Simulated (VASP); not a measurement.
A run of VASP 6.6.1 is set up as follows.

File INCAR:

```
PREC = Accurate
ENCUT = 520
EDIFF = 1E-6
ISMEAR = 0
SIGMA = 0.05
LREAL = F
LASPH = T
NELM = 60
ALGO = Normal
ISIF = 2
LWAVE = F
LCHARG = F
GGA = PS
NBANDS = 19
```

Contents of KPOINTS:

```
regular mesh
0
Gamma
  9 9 6
```

POSCAR

```
ZrSeS
1.0
    3.7500238339      0.0000000000      0.0000000000
   -1.8750119169      3.2476159049      0.0000000000
    0.0000000000      0.0000000000      6.2348208942
Zr Se S
1 1 1
Direct
    0.6666666667      0.3333333333      0.0125095500
    0.3333333333      0.6666666667      0.7533784300
    0.0000000000      0.0000000000      0.2341120300
```

Potentials or basis: VASP PAW PBE potentials, release 64 (Zr_sv, Se, S).

Command:

```sh
$ cat potpaw_PBE.64/Zr_sv/POTCAR potpaw_PBE.64/Se/POTCAR potpaw_PBE.64/S/POTCAR > POTCAR
$ mpirun -np 1 vasp_std > vasp.out
```

Estimate the largest force.

0.159 eV/Å.

Predict the pressure.

-2.4 GPa.

Forces in eV/Å, atoms in the order of the input:
```
Zr   0.000  0.000  0.097
Se   0.000  0.000  0.061
S    0.000  0.000 -0.159
```

Caveat: the PAW data sets were made with another functional, which shifts forces and pressure a little; this functional lacks dispersion, which binds the layers, so the pressure and a relaxed spacing across them are unreliable.

Timing: the PBEsol single point behind this (3 atoms in its input) took 31 s (wall time) on one MPI rank of Intel Xeon 6975P-C (Granite Rapids). The host was shared, so the time is rough.
